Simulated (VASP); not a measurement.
Set up this calculation in VASP 6.6.1, as the native input.

```
Task                   : single point
Functional             : PBEsol
Potentials or basis    : VASP PAW PBE potentials, release 64 (Li_sv, Pt)
Cutoff                 : 520 eV
k mesh                 : 8 × 8 × 11
Occupations            : methfessel-paxton, width 0.1 eV
Spin                   : no spin polarisation
Dipole correction      : no
Further INCAR settings : ALGO = Normal; EDIFF = 1e-06; NBANDS = 15
```

The structure of Li2Pt lies in POSCAR:

```
Li2Pt
1.0
    4.1294254973      0.0000000000      0.0000000000
   -2.0647127486      3.5761873834      0.0000000000
    0.0000000000      0.0000000000      2.6250361319
Li Pt
2 1
Direct
    0.3333333333      0.6666666667      0.5000000000
    0.6666666667      0.3333333333      0.5000000000
    0.0000000000      0.0000000000      0.0000000000
```

These files were run (other wordings do the same):

INCAR

```
PREC = Accurate ; ENCUT = 520
EDIFF = 1E-6 ; ISMEAR = 1
SIGMA = 0.1 ; LREAL = False
LASPH = True ; NELM = 60
ALGO = Normal ; ISIF = 2
LWAVE = False ; LCHARG = False
GGA = PS ; NBANDS = 15
```

KPOINTS

```
regular mesh
0
Gamma
  8 8 11
```

Potentials or basis: VASP PAW PBE potentials, release 64 (Li_sv, Pt).

Run with:

```sh
$ cat potpaw_PBE.64/Li_sv/POTCAR potpaw_PBE.64/Pt/POTCAR > POTCAR
$ mpirun -np 1 vasp_std > vasp.out
```

It gave:

```yaml
Band_gap_on_the_k_mesh: zero (band 8 reaches 6.22 eV, above the bottom of band 9 at 4.75 eV)
```

Caveat: spin-orbit coupling is left out, which moves the levels of the heavy elements.

It took 28 s on 1 thread of Intel(R) Xeon(R) Platinum 8259CL CPU @ 2.50GHz (Skylake/Cascade Lake), on a shared host, peak memory 0.17 GiB.
